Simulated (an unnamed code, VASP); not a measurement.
**CdPbSO in two plane-wave programs**

Aim: how closely do two programs agree when they are given the same cell, functional and k mesh? The cell is invented: As first built, before any earlier steps moved the atoms: it takes the PbS structure with some of its atoms replaced by other elements, volume scaled by an estimate. It may not be a known or stable phase. The cell comes out of the VASP series on this material, whose earlier steps may have relaxed, scaled or displaced it; both programs get it as it stands.

Main program and level: unnamed code; plane waves, with VASP 6.6.1 beside it; relaxation of cell and atoms at LDA.

## Step 1: Set-up

It takes space group P1 (No. 1, triclinic). Conventional cell: a = 3.482 Å, b = 3.813 Å, c = 6.542 Å, α = 104.31°, β = 90.24°, γ = 116.81°. Nearest to Pb lie 3 O at 2.48 to 2.50 Å and 3 S at 2.98 to 3.08 Å. Nearest to Cd lie 2 O at 2.33 to 2.35 Å and 3 S at 2.54 to 2.58 Å. S has 3 Cd at 2.54 to 2.58 Å and 3 Pb at 2.98 to 3.08 Å nearest. Nearest to O lie 2 Cd at 2.33 to 2.35 Å and 3 Pb at 2.48 to 2.50 Å. As first built, before any earlier steps moved the atoms: sites of the PbS structure (space group 187) filled with other elements, volume scaled by an estimate. Farther neighbours and most contacts between anions are not listed.

## Step 2: unnamed code: relaxation of cell and atoms, LDA

The unnamed code runs on its default PAW (the set named soft_2) files.

The relaxed volume is the usual yardstick between codes: its relative difference is about their pressure difference at one cell divided by the bulk modulus.

The input, input.yaml:

```yaml
crystal:
  lattice:
    - [3.4820156507, 0.0378345744, 0.0039517592]
    - [-1.7568881546, 3.357366319, 0.4235323317]
    - [0.0094418162, 1.0267813671, 6.4609951719]
  atoms:
    - { symbol: Pb, position: [0.9504548589, 0.9037962783, 0.0481967048] }
    - { symbol: Cd, position: [0.0851423704, 0.168378299, 0.4892494538] }
    - { symbol: S, position: [0.7119099027, 0.4261472366, 0.7110203258] }
    - { symbol: O, position: [0.5801628679, 0.1616051862, 0.2504605156] }
hamiltonian:
  xc: lda
  pseudopotentials: { kind: paw }
kpoints:
  mp_grid: { grid: [7, 7, 4] }
scf:
  occupations: { method: gaussian, width: 0.05 }
relax:
  f_tol: 0.01
  max_steps: 60
  cell: { stress_tol: 0.05 }
output:
  forces: true
  stress: true
```

Launch:

```
$ dft run input.yaml --threads 4 --pin off --max-ram 9216MiB --backend cpu --events-out ev --progress --plain --runs-dir out
```

Numbers of over 12 decimals in the logs are rounded to 6 here.

The log of the run:

```text
Engine: dft, aarch64-unknown-linux-gnu
Pseudopotentials: kind: paw
Pseudopotential: Pb, paw, valence charge 14, recommended cutoff 420 eV (normal), Pb.paw
Pseudopotential: Cd, paw, valence charge 20, recommended cutoff 420 eV (normal), Cd.paw
Pseudopotential: S, paw, valence charge 6, recommended cutoff 420 eV (normal), S.paw
Pseudopotential: O, paw, valence charge 6, recommended cutoff 420 eV (normal), O.paw
Functional definition: SPW92
  exchange = slater_x
  correlation = pw_c
Crystal: 4 atoms, lattice volume = 74.440 Å³
Basis set: ecut = 420 eV, 1461 PW (Γ)
Bands: 28, of which v1, the nominal top of the filled ones, is band 23 counted from 1 (22 counted from 0)
Symmetry: 1 space group operations
Space group: P1 (ITA 1), of the structure as read, at distance tolerance 4.2e-5 Å
k-points: 99 of 196 (time reversal used)
Non-local potential: Pb, projectors of the file, l = 0: 2, l = 1: 2, l = 2: 2, l = 3: 2
Non-local potential: Cd, projectors of the file, l = 0: 3, l = 1: 2, l = 2: 2, l = 3: 1
Non-local potential: S, projectors of the file, l = 0: 2, l = 1: 2, l = 2: 2
Non-local potential: O, projectors of the file, l = 0: 2, l = 1: 2, l = 2: 1
PAW form: soft (Blöchl's): semilocal exchange-correlation on the pseudo side does not see the compensation charge
PAW frozen core: Pb, regenerated for the run's functional, and the local potential with it (the file was generated under x = pbe(κ = 0.804, μ = 0.219515), c = pbe(β = 0.066725))
PAW frozen core: Cd, regenerated for the run's functional, and the local potential with it (the file was generated under x = pbe(κ = 0.804, μ = 0.219515), c = pbe(β = 0.066725))
PAW frozen core: S, regenerated for the run's functional, and the local potential with it (the file was generated under x = pbe(κ = 0.804, μ = 0.219515), c = pbe(β = 0.066725))
PAW frozen core: O, regenerated for the run's functional, and the local potential with it (the file was generated under x = pbe(κ = 0.804, μ = 0.219515), c = pbe(β = 0.066725))
PAW one-centre angular grid: Pb, 590 points (default); XC on 64 Gauss nodes
PAW one-centre angular grid: Cd, 590 points (default); XC on 64 Gauss nodes
PAW one-centre angular grid: S, 110 points (default); XC on 64 Gauss nodes
PAW one-centre angular grid: O, 110 points (default); XC on 64 Gauss nodes
Initial density: superposition of atomic densities (neutral atoms: chi_scale 0, normalization atom), corrected by the library's trained network
Initial wavefunctions: pseudopotential atomic-orbital guess
Functional: x = slater, c = lda
SCF iter   1: F=—  HF=-21145.180112 eV  |F-HF|=—  |Δ(HF+E_count)|=         —  Δρ=1.54e-2  dr2=1.79e-1  ethr=1.77e-3  ⟨swp⟩=6.3  Hψ=11858  notcnv=0
preconditioner: auto → Resta (q_TF=auto, 2.518 Å⁻¹)  ε∞=4.9  [insulator: Δε(μ)=0.340 eV  Ē_g=13.401 eV  σ=0.050 eV  W_gap=1.00  n_scr=24 (ndim 8)  ℏωp=26.5 eV  f_vac=0.004  D(μ)=0.00/eV (n_scr^D=0)  ε∞_Penn≈4.9]
SCF iter   2: F=—  HF=-21145.148501 eV  |F-HF|=—  |Δ(HF+E_count)|=   3.16e-2  Δρ=6.29e-3  dr2=3.53e-2  ethr=3.89e-4  ⟨swp⟩=2.0  Hψ=3967  notcnv=0  defer=95
SCF iter   3: F=—  HF=-21145.141192 eV  |F-HF|=—  |Δ(HF+E_count)|=   7.31e-3  Δρ=1.22e-3  dr2=1.20e-3  ethr=7.66e-5  ⟨swp⟩=2.0  Hψ=3574  notcnv=0  defer=98
SCF iter   4: F=—  HF=-21145.140864 eV  |F-HF|=—  |Δ(HF+E_count)|=   3.29e-4  Δρ=3.25e-4  dr2=9.93e-5  ethr=2.60e-6  ⟨swp⟩=2.9  Hψ=4712  notcnv=0  defer=98
SCF iter   5: F=—  HF=-21145.140850 eV  |F-HF|=—  |Δ(HF+E_count)|=   1.40e-5  Δρ=7.90e-5  dr2=3.12e-6  ethr=2.16e-7  ⟨swp⟩=2.0  Hψ=3812  notcnv=0  defer=98
SCF iter   6: F=—  HF=-21145.140849 eV  |F-HF|=—  |Δ(HF+E_count)|=   1.22e-7  Δρ=1.48e-5  dr2=1.56e-7  ethr=6.79e-9  ⟨swp⟩=2.1  Hψ=4290  notcnv=0  defer=98
SCF iter   7: F=-21145.140849 eV  HF=-21145.140849 eV  |F-HF|=4.32e-9  |Δ(HF+E_count)|=   5.79e-9  Δρ=3.35e-6  dr2=8.86e-9  ethr=2.17e-10  ⟨swp⟩=4.9  Hψ=9212  notcnv=0
SCF 1 converged in 7 iterations: F = -21145.140849 eV  dr2 = 8.86e-9
  greatest PAW one-centre occupation: 1.000 electrons in one spin orbital (limit 2), on the Cd atom at site 1 (counted from 0), in its partial waves of l = 0
relax step   1: F+E_penalty+E_count = -21145.14084940 eV  Δ(F+E_penalty+E_count) = +0.000e0 eV  max|allowed force component| = 6.465e-2 eV/Å  Δτ_max = 0.0000 Å  P = -0.433 GPa  Ω = 74.440 Å³  (7 SCF iters, dr2 threshold 1.00e-7 eV, accepted)
[...]
relax step   2: F+E_penalty+E_count = -21145.14202267 eV  Δ(F+E_penalty+E_count) = -1.173e-3 eV  max|allowed force component| = 5.062e-2 eV/Å  Δτ_max = 0.0097 Å  P = +0.107 GPa  Ω = 74.072 Å³  energy of the carried Pulay correction = +5.527e-4 eV  (6 SCF iters, dr2 threshold 4.00e-7 eV, accepted)
[...]
relax step   3: F+E_penalty+E_count = -21145.14224345 eV  Δ(F+E_penalty+E_count) = -2.208e-4 eV  max|allowed force component| = 2.252e-2 eV/Å  Δτ_max = 0.0064 Å  P = +0.117 GPa  Ω = 74.042 Å³  energy of the carried Pulay correction = +5.985e-4 eV  (6 SCF iters, dr2 threshold 1.60e-7 eV, accepted)
[...]
relax step   4: F+E_penalty+E_count = -21145.14217684 eV  Δ(F+E_penalty+E_count) = +6.661e-5 eV  max|allowed force component| = 4.716e-3 eV/Å  Δτ_max = 0.0016 Å  P = +0.004 GPa  Ω = 74.135 Å³  energy of the carried Pulay correction = +4.571e-4 eV  (6 SCF iters, dr2 threshold 6.99e-8 eV, accepted)
[...]
relax step   5: F+E_penalty+E_count = -21145.14173449 eV  Δ(F+E_penalty+E_count) = +4.423e-4 eV  max|allowed force component| = 4.747e-3 eV/Å  Δτ_max = 0.0000 Å  P = -0.005 GPa  Ω = 74.135 Å³  stress off target by 4.46e-2 GPa  SCF on the basis re-selected at this cell (its energy is not comparable with the rows above)  (8 SCF iters)
basis re-selected at this cell: Δ(F+E_penalty+E_count) = +4.423e-4 eV, ΔP = -0.009 GPa vs the last step (what re-selecting the basis moved, of the pressure what is left beyond the Pulay correction that the steps carried, after the strain that the cell walked since its last selection, with what the two solves' SCF thresholds leave and, on support functions, any second-order correction that the steps lacked; it is no m [...]
SCF converged after 8 iterations
Free energy (F): -21145.141734 eV
Harris-Foulkes:  -21145.141734 eV  (|F-HF|=3.64e-12)
Internal energy: -21145.141734 eV  (E = F + TS)
E sigma→0 (E₀):  -21145.141734 eV
Fermi energy:    10.690999 eV
--- Per-component energies (eV) ---
  E_band       = -451.384565
  E_kinetic    = 1074.720609
  E_local      = -5061.889585  (includes V_loc(G=0)·N_el)
  E_nonlocal   = 475.574392
  E_hartree    = 2257.095151
  E_xc         = -564.833952
  E_vxc        = -537.545113  (∫ρ·V_xc dr)
  E_paw        = -14763.546408  (= ΣΔE_a)
  E_vpaw       = -916.437616  (= ΣTr[D̂ρ^β])
  E_aug_tail   = 0.002444  (compensation charges beyond the density's cutoff)
  E_ewald      = -4563.203361
  E_core_change = 0.938974  (= ΣΔE_core)
  E_smearing   = -0.000000  (= −TS)
  E_closure    = -0.000000  (closes the sum)
  Σ components = -21145.141734   (vs F -21145.141734, Δ=0.00e0)
--- Forces (eV/Å), atoms counted from 1 ---
  atom   1  Pb     0.00442961    -0.00205851    -0.00058702
  atom   2  Cd    -0.00270127    -0.00325004    -0.00392192
  atom   3  S     -0.00088360     0.00093816    -0.00024277
  atom   4  O     -0.00084457     0.00437274     0.00474514
  max |Σ_I F_I| component: 6.57e-6 eV/Å
--- Stress (GPa, compression-positive) ---
       -0.016878      -0.021016      -0.026087
       -0.021016       0.013988       0.002467
       -0.026087       0.002467      -0.013048
  P = ⅓ Tr σ = -0.0053 GPa (-0.053 kbar)
--- Relaxed structure (4 steps of the walk, 4 accepted, 1 SCFs on fresh bases) ---
  F+E_penalty+E_count = -21145.14173449 eV   max|allowed force component| = 4.747e-3 eV/Å   (the final SCF, on the basis selected at the relaxed cell)
  cell:  # Å, volume = 74.1355 Å³
    - [3.477250, 0.036118, 0.00192306]
    - [-1.756378, 3.356529, 0.425161]
    - [0.00514828, 1.029122, 6.447452]
  atoms:
    - { symbol: Pb, position: [0.950074, 0.903524, 0.048574] }
    - { symbol: Cd, position: [0.085089, 0.168257, 0.489138] }
    - { symbol: S, position: [0.712541, 0.426331, 0.709975] }
    - { symbol: O, position: [0.579966, 0.161814, 0.251241] }
```

Wall time 17 s (4 threads of Arm Neoverse V2, shared host); peak memory 0.48 GiB; 67 s of CPU time.

## Step 3: VASP: relaxation of cell and atoms, LDA

The same cell, functional (in two slightly different forms), mesh and smearing now go to VASP, with its own data sets and cutoff.

Lines of VASP's logs that name or quote its potential files are left out.

The input, INCAR:

```
SYSTEM = CdPbSO
PREC = Accurate
ENCUT = 520
EDIFF = 1E-06
NELM = 100
ISMEAR = 0
SIGMA = 0.05
LREAL = .FALSE.
ALGO = Normal
GGA = CA
NBANDS = 25
LORBIT = 11
LWAVE = .FALSE.
LCHARG = .FALSE.
KPAR = 2
IBRION = 2
NSW = 60
ISIF = 3
EDIFFG = -0.01
```

The input, POSCAR:

```
CdPbSO
1.0
    3.4820156507      0.0378345744      0.0039517592
   -1.7568881546      3.3573663190      0.4235323317
    0.0094418162      1.0267813671      6.4609951719
Pb Cd S O
1 1 1 1
Direct
    0.9504548589      0.9037962783      0.0481967048
    0.0851423704      0.1683782990      0.4892494538
    0.7119099027      0.4261472366      0.7110203258
    0.5801628679      0.1616051862      0.2504605156
```

The input, KPOINTS:

```
Automatic mesh
0
Gamma
7 7 4
0 0 0
```

PAW data sets: Pb_d, Cd, S and O (LDA family, release 64).

Launch:

```
$ mpirun -np 2 vasp_std
```

The log of the run:

```text
[banner, memory and clock lines left out]
running    2 mpi-ranks, on    1 nodes
 distrk:  each k-point on    1 cores,    2 groups
 distr:  one band on    1 cores,    1 groups

 POSCAR found type information on POSCAR PbCdS O
 POSCAR found :  4 types and       4 ions
 LDA part: xc-table for (Slater(with rela. corr.)+CA(PZ))
 , standard interpolation
 POSCAR, INCAR and KPOINTS ok, starting setup
 FFT: planning ... GRIDC
 FFT: planning ... GRID_SOFT
 FFT: planning ... GRID
 WAVECAR not read
 entering main loop
       N       E                     dE             d eps       ncg     rms          rms(c)
DAV:   1     0.362786910396E+03    0.36279E+03   -0.18266E+04  4950   0.165E+03
DAV:   2     0.121403199389E+02   -0.35065E+03   -0.33905E+03  5168   0.430E+02
DAV:   3    -0.205033635978E+02   -0.32644E+02   -0.32064E+02  6318   0.135E+02
DAV:   4    -0.214560554119E+02   -0.95269E+00   -0.95015E+00  5734   0.245E+01
DAV:   5    -0.214835309406E+02   -0.27476E-01   -0.27463E-01  6565   0.436E+00    0.122E+01
DAV:   6    -0.191537947646E+02    0.23297E+01   -0.11686E+01  7614   0.390E+01    0.975E+00
DAV:   7    -0.188447830230E+02    0.30901E+00   -0.32130E+00  5545   0.128E+01    0.571E+00
DAV:   8    -0.188174170558E+02    0.27366E-01   -0.61909E-01  5362   0.490E+00    0.150E+00
DAV:   9    -0.188118419425E+02    0.55751E-02   -0.47393E-02  7703   0.167E+00    0.296E-01
DAV:  10    -0.188114109229E+02    0.43102E-03   -0.12742E-02  6137   0.905E-01    0.122E-01
DAV:  11    -0.188113272610E+02    0.83662E-04   -0.80624E-04  6601   0.258E-01    0.459E-02
DAV:  12    -0.188113357060E+02   -0.84450E-05   -0.12300E-04  5404   0.804E-02    0.243E-02
DAV:  13    -0.188113365399E+02   -0.83387E-06   -0.57947E-06  6809   0.195E-02
   1 F= -.18811337E+02 E0= -.18811337E+02  d E =-.188113E+02
 curvature:   0.00 expect dE= 0.000E+00 dE for cont linesearch  0.000E+00
 trial: gam= 0.00000 g(F)=  0.400E-05 g(S)=  0.101E-03 ort = 0.000E+00 (trialstep = 0.100E+01)
 search vector abs. value=  0.105E-03
 bond charge predicted
       N       E                     dE             d eps       ncg     rms          rms(c)
DAV:   1    -0.188123582208E+02   -0.10225E-02   -0.30654E-02  5867   0.225E+00    0.212E-01
DAV:   2    -0.188115438527E+02    0.81437E-03   -0.29034E-03  5874   0.669E-01    0.828E-02
DAV:   3    -0.188114229734E+02    0.12088E-03   -0.44880E-04  6916   0.291E-01    0.635E-02
DAV:   4    -0.188114004853E+02    0.22488E-04   -0.90448E-05  5612   0.804E-02    0.346E-02
DAV:   5    -0.188113947909E+02    0.56944E-05   -0.18499E-05  6341   0.531E-02    0.961E-03
DAV:   6    -0.188113944908E+02    0.30012E-06   -0.40296E-06  4917   0.171E-02
   2 F= -.18811394E+02 E0= -.18811394E+02  d E =-.579508E-04
 trial-energy change:   -0.000058  1 .order   -0.000054   -0.000105   -0.000004
 step:   1.0349(harm=  1.0349)  dis= 0.00016  next Energy=   -18.811391 (dE=-0.542E-04)
 reached required accuracy - stopping structural energy minimisation
```

From OUTCAR (step 3):

```text
ion  position               nearest neighbor table
   1  0.950  0.904  0.048-   4 2.48   4 2.50   4 2.50   3 2.98   3 2.98   3 3.08   2 3.25   2 3.51
                             2 3.68   2 3.69
   2  0.085  0.168  0.489-   4 2.33   4 2.35   3 2.54   3 2.57   3 2.58   1 3.25   1 3.51   1 3.68
                             1 3.69
   3  0.712  0.426  0.711-   2 2.54   2 2.57   2 2.58   1 2.98   1 2.98   1 3.08
   4  0.580  0.162  0.250-   2 2.33   2 2.35   1 2.48   1 2.50   1 2.50

  LATTYP: Found a triclinic cell.
 ALAT       =     3.8322573808
 B/A-ratio  =     0.9086611599
 C/A-ratio  =     1.7071090613
 COS(alpha) =     0.0042692038
 COS(beta)  =     0.2498665851
 COS(gamma) =     0.4598852780

 Subroutine GETGRP returns: Found  1 space group operations
 (whereof  1 operations were pure point group operations)

The static configuration has the point symmetry C_1 .

 Found     99 irreducible k-points:

   k-points           NKPTS =     99   k-points in BZ     NKDIM =     99   number of bands    NBANDS=     25

   dimension x,y,z NGX =    28 NGY =   28 NGZ =   50
   dimension x,y,z NGXF=    56 NGYF=   56 NGZF=  100

   ENCUT  =  520.0 eV  38.22 Ry    6.18 a.u.   6.47  7.09 12.16*2*pi/ulx,y,z

   NELECT =      38.0000    total number of electrons

 k-points in reciprocal lattice and weights: Automatic mesh
   0.00000000  0.00000000  0.00000000       0.005
   0.14285714 -0.00000000 -0.00000000       0.010
   0.28571429 -0.00000000 -0.00000000       0.010
   0.42857143 -0.00000000 -0.00000000       0.010
  -0.00000000  0.14285714 -0.00000000       0.010
   0.14285714  0.14285714  0.00000000       0.010
   0.28571429  0.14285714 -0.00000000       0.010
   0.42857143  0.14285714 -0.00000000       0.010
  -0.42857143  0.14285714  0.00000000       0.010
[...]
-0.28571429  0.42857143  0.50000000       0.010
  -0.14285714  0.42857143  0.50000000       0.010

 average (electrostatic) potential at core
       1 -92.1344       2 -36.7795       3 -86.3094       4 -70.9596

 E-fermi :   5.1642

 k-point     1 :       0.0000    0.0000    0.0000
  band No.  band energies     occupation
    ...
     15       2.3195      2.00000
     16       2.4658      2.00000
     17       2.8829      2.00000
     18       4.1260      2.00000
     19       4.9514      2.00000
     20       7.2606      0.00000
     21       8.8808      0.00000
     22       9.9946      0.00000
     23      11.1228      0.00000
     24      11.8970      0.00000
    ...

 k-point     2 :       0.1429   -0.0000   -0.0000
  band No.  band energies     occupation
    ...
     15       2.1999      2.00000
     16       2.7905      2.00000
     17       3.0226      2.00000
     18       3.7548      2.00000
     19       4.2153      2.00000
     20       7.6728      0.00000
     21       8.4116      0.00000
     22       9.7130      0.00000
     23      10.3745      0.00000
     24      11.8374      0.00000
    ...

 k-point     3 :       0.2857   -0.0000   -0.0000
  band No.  band energies     occupation
    ...
     15       1.6883      2.00000
     16       2.0475      2.00000
     17       3.0650      2.00000
     18       3.6867      2.00000
     19       3.7836      2.00000
     20       6.3218      0.00000
     21       8.3694      0.00000
     22       9.1897      0.00000
     23      10.0179      0.00000
     24      11.6570      0.00000
    ...

  Total       -0.0051871     -0.0158393     -0.0167333     -0.0116333      0.0008966     -0.0204040
  in kB       -0.1114700     -0.3403871     -0.3595983     -0.2499993      0.0192684     -0.4384824
  external PRESSURE =      -0.2704851 kB  Pullay stress =       0.0000000 kB

  energy-cutoff  :      520.00
  volume of cell :       74.55
      direct lattice vectors                 reciprocal lattice vectors
     3.484528413  0.037301668  0.002796271     0.285369620  0.152544895 -0.024578281
    -1.758826962  3.358747505  0.424928213    -0.003195786  0.302136029 -0.048053923
     0.007127700  1.028233812  6.464481599     0.000086629 -0.019926220  0.157860794

 POSITION                                       TOTAL-FORCE (eV/Angst)
 -----------------------------------------------------------------------------------
      1.72274      3.12033      0.69828         0.001997     -0.003525      0.005919
      0.00389      1.07193      3.23463        -0.003798      0.003588      0.001716
      1.73628      2.18901      4.77946         0.002135     -0.002888     -0.005486
      1.73909      0.82207      1.68927        -0.000334      0.002825     -0.002150
 -----------------------------------------------------------------------------------
    total drift:                               -0.000037     -0.000293     -0.000048

  FREE ENERGIE OF THE ION-ELECTRON SYSTEM (eV)
  ---------------------------------------------------
  free  energy   TOTEN  =       -18.8113944908 eV

  energy  without entropy=      -18.8113944908  energy(sigma->0) =      -18.81139449

 reached required accuracy - stopping structural energy minimisation

 total charge
# of ion       s       p       d       tot
------------------------------------------
    1        1.480   0.518   9.854  11.852
    2        0.409   0.306   9.583  10.298
    3        1.343   2.371   0.000   3.714
    4        1.574   3.298   0.000   4.872
--------------------------------------------------
tot          4.806   6.494  19.436  30.736

[... 3 further parts left out ...]
```

## Step 4: Side by side

Known differences besides the PAW data sets themselves: the two LDA forms differ slightly; both relaxations stop at a tolerance, which leaves soft axes loose, and VASP keeps its plane-wave basis; the data sets hold 46 valence electrons in the unnamed code (default PAW (the set named soft_2) files) and 38 in VASP; the cutoff is 420 eV in the unnamed code and 520 eV in VASP; the unnamed code makes its cores anew for this functional, VASP keeps those of its LDA data sets; the unnamed code adds a Pulay correction to the stress that steers its cell, VASP none. Total energies have different zeros and are not compared.

Compared:

| quantity | unnamed code | VASP | difference |
| --- | --- | --- | --- |
| volume (Å³) | 74.14 | 74.55 | -0.56 % |
| edge a after relaxation, in the typed setting (Å) | 3.477 | 3.485 | -0.21 % |
| edge b after relaxation, in the typed setting (Å) | 3.812 | 3.815 | -0.08 % |
| edge c after relaxation, in the typed setting (Å) | 6.529 | 6.546 | -0.25 % |

The walks stopped with -0.01 GPa left in the unnamed code and -0.03 GPa in VASP; each walk ends within a tolerance, so the volume difference is uncertain by about these residues over the bulk modulus, most in soft cells.

## Step 5: What came out

| Property | Result |
| --- | --- |
| difference in volume (relaxation of cell and atoms, LDA) | -0.56 % |

What this shows: The difference in volume is -0.56 % (relaxation of cell and atoms, LDA), within the 1.2 % picked in this series as the mark of a large difference, as far as the stopping tolerances let one tell. How closely two codes agree says nothing of how well the functional describes the real material.

[Lines on the potential files, build, host, timing and source positions are cut from VASP's logs without a mark.]

[Logs are printed without paths, hosts, clocks, repeated set-up lines and the standing remarks that a program may print on its own settings, such as how far it seeks lower states.]

[Hosts, paths, dates, database ids (printed as entryN), source tags and the programs' standing remarks are cut or masked in the printed files.]
